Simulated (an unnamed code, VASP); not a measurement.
# Cross-check of Hf16Si56H22O43 (amorphous HfO2 on Si(100), 5.5 A) between VASP and the unnamed code

One calculation is typed for both programs; each brings its own data sets. How far apart do they land? Of the first pair: The structure shown is the start of the unnamed-code relaxation below; VASP solves that cell, so the two are compared at the walk's first step.

Program: the unnamed code. Level of theory: plane waves, with VASP 6.6.1 beside it; PBE. Results are calculated unless marked as measured.

**1. Set-up**

The cell holds 137 atoms: 56 Si, 22 H, 16 Hf and 43 O. Cell: a = 10.900 Å, b = 10.900 Å, c = 28.694 Å, α = 90.0°, β = 90.0°, γ = 90.0°. It derives from Si (7 planes of diamond Si(100)). A slab of 7 planes of diamond Si(100) (starting lattice constant a = 5.45 A), 10.90 x 10.90 A in plane, H on the bonds of its bottom face. 65 atoms (16 Hf, 43 O, 6 H) packed at random on it at 8.5 g/cm^3 (a layer of 5.8 A) and pushed apart as soft spheres. Langevin MD at fixed cell with the MACE-MP-0b2 small potential (Batatia et al., arXiv:2401.00096), steps of 1 fs: 0.42 ps at 3200 K with the crystal held, 3200 to 800 K in 1.2 ps with the crystal held, 800 to 300 K in 0.6 ps with its inner planes held; soft walls kept the melt out of the crystal while it was held; a soft lid kept the melt together. Then the atoms relaxed with the bottom plane held, under. Vacuum lies along c.

**2. The unnamed code: relaxation, PBE**

The unnamed code runs on its default PAW (the set named soft_2) files.

The two programs are compared at the cell with which this relaxation starts, whose forces are those of its first step.

input.yaml

```yaml
crystal:
  lattice:
    - [10.9, 0.0, 0.0]
    - [0.0, 10.9, 0.0]
    - [0.0, 0.0, 28.69371]
  atoms:
    - { symbol: Si, position: [0.99906, 0.99859, 0.23096] }
    - { symbol: Si, position: [0.12505, 0.12505, 0.08716] }
    - { symbol: Si, position: [5.0e-05, 0.25005, 0.13465] }
    - { symbol: Si, position: [0.1256, 0.37605, 0.18222] }
    - { symbol: Si, position: [0.25005, 5.0e-05, 0.13465] }
    - { symbol: Si, position: [0.37567, 0.12591, 0.18231] }
    - { symbol: Si, position: [0.25261, 0.253, 0.22973] }
    - { symbol: Si, position: [0.37505, 0.37505, 0.08716] }
    - { symbol: Si, position: [0.12716, 0.12707, 0.2757] }
    - { symbol: Si, position: [0.00618, 0.25286, 0.32128] }
    - { symbol: Si, position: [0.10242, 0.39041, 0.37264] }
    - { symbol: Si, position: [0.24989, 0.0032, 0.32334] }
    - { symbol: Si, position: [0.39612, 0.10459, 0.36862] }
    - { symbol: Si, position: [0.37473, 0.37796, 0.27925] }
    - { symbol: Si, position: [0.00089, 0.50254, 0.22939] }
    - { symbol: Si, position: [0.12505, 0.62505, 0.08716] }
    - { symbol: Si, position: [5.0e-05, 0.75005, 0.13465] }
    - { symbol: Si, position: [0.12429, 0.87501, 0.18277] }
    - { symbol: Si, position: [0.25005, 0.50005, 0.13465] }
    - { symbol: Si, position: [0.37538, 0.62472, 0.18265] }
    - { symbol: Si, position: [0.2499, 0.74979, 0.22999] }
    - { symbol: Si, position: [0.37505, 0.87505, 0.08716] }
    - { symbol: Si, position: [0.12381, 0.62749, 0.27866] }
    - { symbol: Si, position: [0.00037, 0.74744, 0.33127] }
    - { symbol: Si, position: [0.14719, 0.86889, 0.37522] }
    - { symbol: Si, position: [0.24795, 0.5025, 0.32856] }
    - { symbol: Si, position: [0.30425, 0.63881, 0.40096] }
    - { symbol: Si, position: [0.37749, 0.87464, 0.27632] }
    - { symbol: Si, position: [0.5025, 0.00202, 0.22942] }
    - { symbol: Si, position: [0.62505, 0.12505, 0.08716] }
[... 101 atom lines left out ...]
    - { symbol: H, position: [0.77013, 0.73334, 0.54817] }
    - { symbol: H, position: [0.56258, 0.72059, 0.62031] }
    - { symbol: H, position: [0.34536, 0.90449, 0.43841] }
    - { symbol: H, position: [0.46402, 0.27417, 0.57512] }
    - { symbol: H, position: [0.7125, 0.26022, 0.60359] }
    - { symbol: H, position: [0.83697, 0.6027, 0.59551] }
kpoints:
  mp_grid: { grid: [1, 1, 1] }
hamiltonian:
  xc: pbe
scf:
  occupations: { method: fermi_dirac, width: 0.025 }
output:
  forces: true
relax:
  f_tol: 0.04
  max_steps: 250
  constraints:
    - { sites: [1, 2, 4, 7, 15, 16, 18, 21, 29, 30, 32, 35, 43, 44, 46, 49], fix: xyz }
```

Command:

```bash
$ dft run input.yaml --threads 4 --pin off --max-ram 15872MiB --backend cpu --events-out ev --progress --plain --runs-dir out
```

Numbers of over 12 decimals in the logs are rounded to 6 here.

What it wrote:

```text
Engine: dft, aarch64-unknown-linux-gnu
Pseudopotentials: kind: paw
Pseudopotential: Si, paw, valence charge 4, recommended cutoff 420 eV (normal), Si.paw
Pseudopotential: H, paw, valence charge 1, recommended cutoff 420 eV (normal), H.paw
Pseudopotential: Hf, paw, valence charge 26, recommended cutoff 420 eV (normal), Hf.paw
Pseudopotential: O, paw, valence charge 6, recommended cutoff 420 eV (normal), O.paw
Functional definition: PBE
  parameter kappa = 0.804
  parameter beta = 0.066725
  exchange = pbe_x(kappa = kappa, mu = beta*pi^2/3)
  correlation = pbe_c(beta = beta)
Crystal: 137 atoms, lattice volume = 3409.100 Å³
Basis set: ecut = 420 eV, 66647 PW (Γ), exchange–correlation on 150×150×384 points (8 copies of the dense FFT grid, shifted against one another)
Bands: 597, of which v1, the nominal top of the filled ones, is band 460 counted from 1 (459 counted from 0)
Symmetry: 1 space group operations
Space group: P1 (ITA 1), of the structure as read, at distance tolerance 1.5e-4 Å
k-points: 1
Non-local potential: Si, projectors of the file, l = 0: 2, l = 1: 2, l = 2: 2
Non-local potential: H, projectors of the file, l = 0: 2, l = 1: 1
Non-local potential: Hf, projectors of the file, l = 0: 3, l = 1: 2, l = 2: 2, l = 3: 3
Non-local potential: O, projectors of the file, l = 0: 2, l = 1: 2, l = 2: 1
PAW form: soft (Blöchl's): semilocal exchange-correlation on the pseudo side does not see the compensation charge
PAW one-centre angular grid: Si, 110 points (default); XC on 64 Gauss nodes
PAW one-centre angular grid: H, 110 points (default); XC on 64 Gauss nodes
PAW one-centre angular grid: Hf, 590 points (default); XC on 64 Gauss nodes
PAW one-centre angular grid: O, 110 points (default); XC on 64 Gauss nodes
Initial density: superposition of atomic densities (neutral atoms: chi_scale 0, normalization atom), corrected by the library's trained network
Initial wavefunctions: pseudopotential atomic-orbital guess
Functional: x = pbe(κ = 0.804, μ = 0.219515), c = pbe(β = 0.066725)
SCF iter   1: F=—  HF=-311965.606620 eV  |F-HF|=—  |Δ(HF+E_count)|=         —  Δρ=4.36e-3  dr2=3.45e0  ethr=1.77e-3  ⟨swp⟩=7.0  Hψ=2690  notcnv=0  defer=72
preconditioner: auto → Resta (q_TF=auto, 2.193 Å⁻¹)  ε∞=3.1  [insulator: Δε(μ)=0.301 eV  Ē_g=12.225 eV  σ=0.025 eV  W_gap=1.00  n_scr=624 (ndim 8)  ℏωp=17.9 eV  f_vac=0.395  D(μ)=0.39/eV (n_scr^D=0)  ε∞_Penn≈3.1  vacuum switching on, ρ_ref=1.1e-2 e/Å³]
SCF iter   2: F=—  HF=-311965.771566 eV  |F-HF|=—  |Δ(HF+E_count)|=   1.65e-1  Δρ=5.69e-3  dr2=9.50e0  ethr=3.75e-4  ⟨swp⟩=3.0  Hψ=725  notcnv=0  defer=124  recentre
SCF iter   3: F=—  HF=-311965.304053 eV  |F-HF|=—  |Δ(HF+E_count)|=   4.68e-1  Δρ=2.88e-3  dr2=1.95e0  ethr=3.75e-4  ⟨swp⟩=3.0  Hψ=1270  notcnv=0  defer=108
SCF iter   4: F=—  HF=-311965.167999 eV  |F-HF|=—  |Δ(HF+E_count)|=   1.36e-1  Δρ=1.99e-3  dr2=1.24e0  ethr=2.12e-4  ⟨swp⟩=2.0  Hψ=1203  notcnv=0  defer=117
SCF iter   5: F=—  HF=-311965.141437 eV  |F-HF|=—  |Δ(HF+E_count)|=   2.66e-2  Δρ=6.80e-4  dr2=9.17e-2  ethr=1.35e-4  ⟨swp⟩=2.0  Hψ=487  notcnv=0  defer=119
SCF iter   6: F=—  HF=-311965.140020 eV  |F-HF|=—  |Δ(HF+E_count)|=   1.42e-3  Δρ=3.75e-4  dr2=1.13e-2  ethr=9.97e-6  ⟨swp⟩=2.0  Hψ=476  notcnv=0  defer=123
SCF iter   7: F=—  HF=-311965.140025 eV  |F-HF|=—  |Δ(HF+E_count)|=   4.36e-6  Δρ=1.88e-4  dr2=1.89e-3  ethr=1.23e-6  ⟨swp⟩=2.0  Hψ=812  notcnv=0  defer=124
SCF iter   8: F=—  HF=-311965.140482 eV  |F-HF|=—  |Δ(HF+E_count)|=   4.57e-4  Δρ=1.20e-4  dr2=2.96e-3  ethr=2.05e-7  ⟨swp⟩=2.0  Hψ=707  notcnv=0  defer=124
SCF iter   9: F=—  HF=-311965.140493 eV  |F-HF|=—  |Δ(HF+E_count)|=   1.17e-5  Δρ=3.86e-5  dr2=5.92e-5  ethr=2.05e-7  ⟨swp⟩=2.0  Hψ=476  notcnv=0  defer=124
SCF iter  10: F=—  HF=-311965.140530 eV  |F-HF|=—  |Δ(HF+E_count)|=   3.67e-5  Δρ=2.33e-5  dr2=8.99e-5  ethr=4.35e-9  ⟨swp⟩=4.0  Hψ=1737  notcnv=0
SCF iter  11: F=—  HF=-311965.140539 eV  |F-HF|=—  |Δ(HF+E_count)|=   9.14e-6  Δρ=1.36e-5  dr2=4.94e-5  ethr=6.44e-9  ⟨swp⟩=2.0  Hψ=487  notcnv=0  defer=124
SCF iter  12: F=-311965.140536 eV  HF=-311965.140540 eV  |F-HF|=3.10e-6  |Δ(HF+E_count)|=   3.10e-7  Δρ=5.48e-6  dr2=4.49e-6  ethr=4.35e-9  ⟨swp⟩=3.0  Hψ=1400  notcnv=0
SCF 1 converged in 12 iterations: F = -311965.140536 eV  dr2 = 4.49e-6
  greatest PAW one-centre occupation: 0.999 electrons in one spin orbital (limit 2), on the Hf atom at site 83 (counted from 0), in its partial waves of l = 0
relax step   1: F+E_penalty+E_count = -311965.14053643 eV  Δ(F+E_penalty+E_count) = +0.000e0 eV  max|allowed force component| = 2.066e0 eV/Å  Δτ_max = 0.0000 Å  (12 SCF iters, dr2 threshold 4.00e-5 eV, accepted)
Initial density: handed on by an earlier stage of this run
Initial wavefunctions: those handed on with the density
iter 1 solved again at ethr=2.00e-4 eV; its pass at ethr=3.10e-3 eV (dr2=1.84e0 eV) is discarded
[...]
- { symbol: Si, position: [0.496030, -0.00177702, 0.229171] }
    - { symbol: Si, position: [0.62505, 0.125050, 0.08716] }
    - { symbol: Si, position: [0.50005, 0.25005, 0.13465] }
    - { symbol: Si, position: [0.624671, 0.375093, 0.182099] }
    - { symbol: Si, position: [0.75005, 5.0e-5, 0.13465] }
    - { symbol: Si, position: [0.875704, 0.121619, 0.182228] }
    - { symbol: Si, position: [0.748763, 0.246379, 0.228384] }
    - { symbol: Si, position: [0.875050, 0.375050, 0.08716] }
    - { symbol: Si, position: [0.618368, 0.128107, 0.276407] }
    - { symbol: Si, position: [0.494733, 0.248016, 0.327811] }
    - { symbol: Si, position: [0.614784, 0.395205, 0.368350] }
    - { symbol: Si, position: [0.731212, 0.994003, 0.323425] }
    - { symbol: Si, position: [0.822452, 0.088156, 0.388074] }
    - { symbol: Si, position: [0.880932, 0.367200, 0.274323] }
    - { symbol: Si, position: [0.503313, 0.501383, 0.230861] }
    - { symbol: Si, position: [0.62505, 0.62505, 0.08716] }
    - { symbol: Si, position: [0.50005, 0.75005, 0.13465] }
    - { symbol: Si, position: [0.626002, 0.876270, 0.182446] }
    - { symbol: Si, position: [0.75005, 0.50005, 0.13465] }
    - { symbol: Si, position: [0.874577, 0.626602, 0.182110] }
    - { symbol: Si, position: [0.753591, 0.753873, 0.230566] }
    - { symbol: Si, position: [0.875050, 0.875050, 0.08716] }
    - { symbol: Si, position: [0.626578, 0.630632, 0.277763] }
    - { symbol: Si, position: [0.476235, 0.722972, 0.326123] }
    - { symbol: Si, position: [0.583228, 0.875258, 0.373237] }
    - { symbol: Si, position: [0.754103, 0.493315, 0.319364] }
    - { symbol: Si, position: [0.884323, 0.579861, 0.375931] }
    - { symbol: Si, position: [0.875989, 0.872434, 0.282476] }
    - { symbol: H, position: [0.216642, 0.218323, 0.071979] }
    - { symbol: H, position: [0.075644, 0.079333, 0.041954] }
    - { symbol: H, position: [0.467707, 0.466707, 0.071570] }
    - { symbol: H, position: [0.328105, 0.325948, 0.042071] }
    - { symbol: H, position: [0.173353, 0.673601, 0.042212] }
    - { symbol: H, position: [0.032643, 0.532830, 0.071641] }
    - { symbol: H, position: [0.422666, 0.923009, 0.042048] }
    - { symbol: H, position: [0.283784, 0.781356, 0.071910] }
    - { symbol: H, position: [0.674004, 0.171611, 0.041988] }
    - { symbol: H, position: [0.532241, 0.032775, 0.072040] }
    - { symbol: H, position: [0.783426, 0.281764, 0.071804] }
    - { symbol: H, position: [0.924361, 0.421986, 0.042162] }
    - { symbol: H, position: [0.716273, 0.718532, 0.071891] }
    - { symbol: H, position: [0.576094, 0.578656, 0.041978] }
    - { symbol: H, position: [0.827283, 0.827148, 0.042001] }
    - { symbol: H, position: [0.967268, 0.967201, 0.071593] }
    - { symbol: Hf, position: [0.157311, 0.594751, 0.502037] }
    - { symbol: Hf, position: [0.604659, 0.499601, 0.566241] }
    - { symbol: Hf, position: [0.644287, 0.544550, 0.450050] }
    - { symbol: Hf, position: [0.264381, 0.245806, 0.469444] }
    - { symbol: Hf, position: [0.125528, 0.965867, 0.488867] }
    - { symbol: Hf, position: [0.919085, 0.929968, 0.569626] }
    - { symbol: Hf, position: [0.627361, 0.965977, 0.576549] }
    - { symbol: Hf, position: [0.270897, 0.039084, 0.594344] }
    - { symbol: Hf, position: [0.439715, 0.728321, 0.539263] }
    - { symbol: Hf, position: [0.898817, 0.400036, 0.554314] }
    - { symbol: Hf, position: [0.227751, 0.391008, 0.585412] }
    - { symbol: Hf, position: [0.659876, 0.238753, 0.476877] }
    - { symbol: Hf, position: [0.157190, 0.777605, 0.593385] }
    - { symbol: Hf, position: [-0.018211, 0.311116, 0.451814] }
    - { symbol: Hf, position: [0.758747, 0.940963, 0.464829] }
    - { symbol: Hf, position: [0.444024, 0.031254, 0.499960] }
    - { symbol: O, position: [0.800308, 0.559531, 0.572029] }
    - { symbol: O, position: [0.726446, 0.352793, 0.591609] }
    - { symbol: O, position: [-0.00339162, 0.468363, 0.500152] }
    - { symbol: O, position: [0.789452, 0.031552, 0.598197] }
    - { symbol: O, position: [0.105721, 0.931327, 0.422635] }
    - { symbol: O, position: [0.336970, 0.622984, 0.501569] }
    - { symbol: O, position: [0.462625, 0.061412, 0.573463] }
    - { symbol: O, position: [0.161315, 0.346768, 0.420396] }
    - { symbol: O, position: [0.318823, 0.144676, 0.416060] }
    - { symbol: O, position: [0.705616, 0.103463, 0.428027] }
    - { symbol: O, position: [0.647840, 0.833793, 0.423942] }
    - { symbol: O, position: [0.484237, 0.986043, 0.390421] }
    - { symbol: O, position: [0.657083, 0.068538, 0.510715] }
    - { symbol: O, position: [0.097897, 0.988444, 0.565697] }
    - { symbol: O, position: [0.601826, 0.637114, 0.510643] }
    - { symbol: O, position: [-0.026667, 0.781895, 0.602687] }
    - { symbol: O, position: [0.089260, 0.174908, 0.476092] }
    - { symbol: O, position: [0.234553, 0.388830, 0.517245] }
    - { symbol: O, position: [0.267794, 0.781673, 0.387654] }
    - { symbol: O, position: [0.902348, 0.209170, 0.404450] }
    - { symbol: O, position: [0.538400, 0.877478, 0.518360] }
    - { symbol: O, position: [0.161323, 0.611446, 0.434641] }
    - { symbol: O, position: [0.585415, 0.843211, 0.621929] }
    - { symbol: O, position: [0.931961, 0.960924, 0.499398] }
[...]
- { symbol: O, position: [0.194451, 0.589864, 0.585530] }
    - { symbol: O, position: [0.870663, 0.958157, 0.410596] }
    - { symbol: O, position: [0.256406, 0.220322, 0.608701] }
    - { symbol: O, position: [0.471921, 0.213999, 0.481476] }
    - { symbol: O, position: [0.682646, 0.354050, 0.419865] }
    - { symbol: O, position: [0.271770, 0.093561, 0.517350] }
    - { symbol: O, position: [0.805618, 0.598673, 0.425838] }
    - { symbol: O, position: [0.216024, 0.911435, 0.638980] }
    - { symbol: H, position: [0.720184, 0.759180, 0.533080] }
    - { symbol: H, position: [0.554312, 0.760809, 0.628198] }
    - { symbol: H, position: [0.323655, 0.868548, 0.439380] }
    - { symbol: H, position: [0.457876, 0.302154, 0.584640] }
    - { symbol: H, position: [0.710199, 0.270370, 0.602847] }
    - { symbol: H, position: [0.839922, 0.636617, 0.581423] }
```

The job ended after 26 min (4 threads of Arm Neoverse V1, shared host; peak memory 4.8 GiB).

In the SCF lines HF is the Harris–Foulkes energy and dr2 the Hartree energy of the density residual, in eV; the loop may stop once dr2 is under the threshold and the program's other checks hold. Hψ counts applications of the Hamiltonian.

**3. VASP: single point, PBE, start cell, pair 1**

The same cell, functional, mesh and smearing now go to VASP, with its own data sets.

Lines of VASP's logs that name or quote its potential files are left out.

INCAR

```
SYSTEM = Hf16Si56H22O43
PREC = Accurate
ENCUT = 520
EDIFF = 1E-06
NELM = 120
ISMEAR = -1
SIGMA = 0.025
LREAL = Auto
ALGO = Normal
GGA = PE
NBANDS = 427
LASPH = .TRUE.
LORBIT = 11
LWAVE = .FALSE.
LCHARG = .FALSE.
ISIF = 2
GGA_COMPAT = .FALSE.
EFERMI = MIDGAP
```

POSCAR

```
Hf16Si56H22O43
1.0
   10.9000000000      0.0000000000      0.0000000000
    0.0000000000     10.9000000000      0.0000000000
    0.0000000000      0.0000000000     28.6937100000
Si H Hf O
56 22 16 43
Direct
    0.9990642202      0.9985871560      0.2309600257
    0.1250458716      0.1250458716      0.0871584748
    0.0000458716      0.2500458716      0.1346497194
    0.1255963303      0.3760458716      0.1822211209
    0.2500458716      0.0000458716      0.1346497194
    0.3756697248      0.1259082569      0.1823117331
    0.2526055046      0.2530000000      0.2297297910
    0.3750458716      0.3750458716      0.0871584748
    0.1271559633      0.1270733945      0.2757015388
    0.0061834862      0.2528623853      0.3212794721
    0.1024220183      0.3904128440      0.3726391603
    0.2498899083      0.0032018349      0.3233391569
    0.3961192661      0.1045871560      0.3686208580
    0.3747339450      0.3779633028      0.2792493546
    0.0008899083      0.5025412844      0.2293882527
    0.1250458716      0.6250458716      0.0871584748
    0.0000458716      0.7500458716      0.1346497194
    0.1242935780      0.8750091743      0.1827682792
    0.2500458716      0.5000458716      0.1346497194
    0.3753761468      0.6247155963      0.1826497863
    0.2498990826      0.7497889908      0.2299911723
    0.3750458716      0.8750458716      0.0871584748
    0.1238073394      0.6274862385      0.2786603754
    0.0003669725      0.7474403670      0.3312712089
    0.1471926606      0.8688899083      0.3752216078
    0.2479541284      0.5024954128      0.3285598133
    0.3042477064      0.6388073394      0.4009589558
    0.3774862385      0.8746422018      0.2763183987
    0.5024954128      0.0020183486      0.2294196184
    0.6250458716      0.1250458716      0.0871584748
[... 101 atom lines left out ...]
    0.2560642202      0.2168990826      0.6123188671
    0.4937981651      0.1909174312      0.4831686108
    0.7092477064      0.3327064220      0.4203011740
    0.3018715596      0.1061284404      0.5278404222
    0.8177889908      0.6196422018      0.4290905568
    0.2496422018      0.8942385321      0.6353483046
```

KPOINTS

```
Automatic mesh
0
Gamma
1 1 1
0 0 0
```

Potentials, in the order of the species: Si, H, Hf_pv and O (PBE family, release 64).

Command:

```bash
$ export OMP_NUM_THREADS=4
$ mpirun -np 1 vasp_gam
```

What it wrote:

```text
[banner, memory and clock lines left out]
running    1 mpi-ranks, on    1 nodes
[...]
Offloading initialized ...    1 GPUs detected
[...]
LDA part: xc-table for (Slater+PW92), standard interpolation
 POSCAR, INCAR and KPOINTS ok, starting setup
[...]
entering main loop
       N       E                     dE             d eps       ncg     rms          rms(c)
DAV:   1     0.571030905798E+04    0.57103E+04   -0.33870E+05   926   0.139E+03
DAV:   2    -0.274399502305E+03   -0.59847E+04   -0.56922E+04  1081   0.329E+02
DAV:   3    -0.102400059299E+04   -0.74960E+03   -0.74386E+03  1036   0.112E+02
DAV:   4    -0.105273034611E+04   -0.28730E+02   -0.28599E+02  1044   0.236E+01
[...]
DAV:  34    -0.930044366058E+03   -0.23996E-05   -0.16017E-07   684   0.525E-04    0.616E-04
DAV:  35    -0.930044367422E+03   -0.13633E-05   -0.10231E-07   644   0.348E-04    0.501E-04
DAV:  36    -0.930044367853E+03   -0.43109E-06   -0.39958E-08   660   0.225E-04
   1 F= -.93004437E+03 E0= -.93002549E+03  d E =-.377507E-01
```

Parts of OUTCAR (step 3):

```text
  FREE ENERGIE OF THE ION-ELECTRON SYSTEM (eV)
  ---------------------------------------------------
  free  energy   TOTEN  =      -930.0443678526 eV

  energy  without entropy=     -930.0066171278  energy(sigma->0) =     -930.02549249
```

(Continued in part 2 of 2.)

[Lines on the potential files, build, host, timing and source positions are cut from VASP's logs without a mark.]

[Logs are printed without paths, hosts, clocks, repeated set-up lines and the standing remarks that a program may print on its own settings, such as how far it seeks lower states.]

[Hosts, paths, dates, database ids (printed as entryN), source tags and the programs' standing remarks are cut or masked in the printed files.]

[VASP runs that did not converge can be left out without a line of their own.]
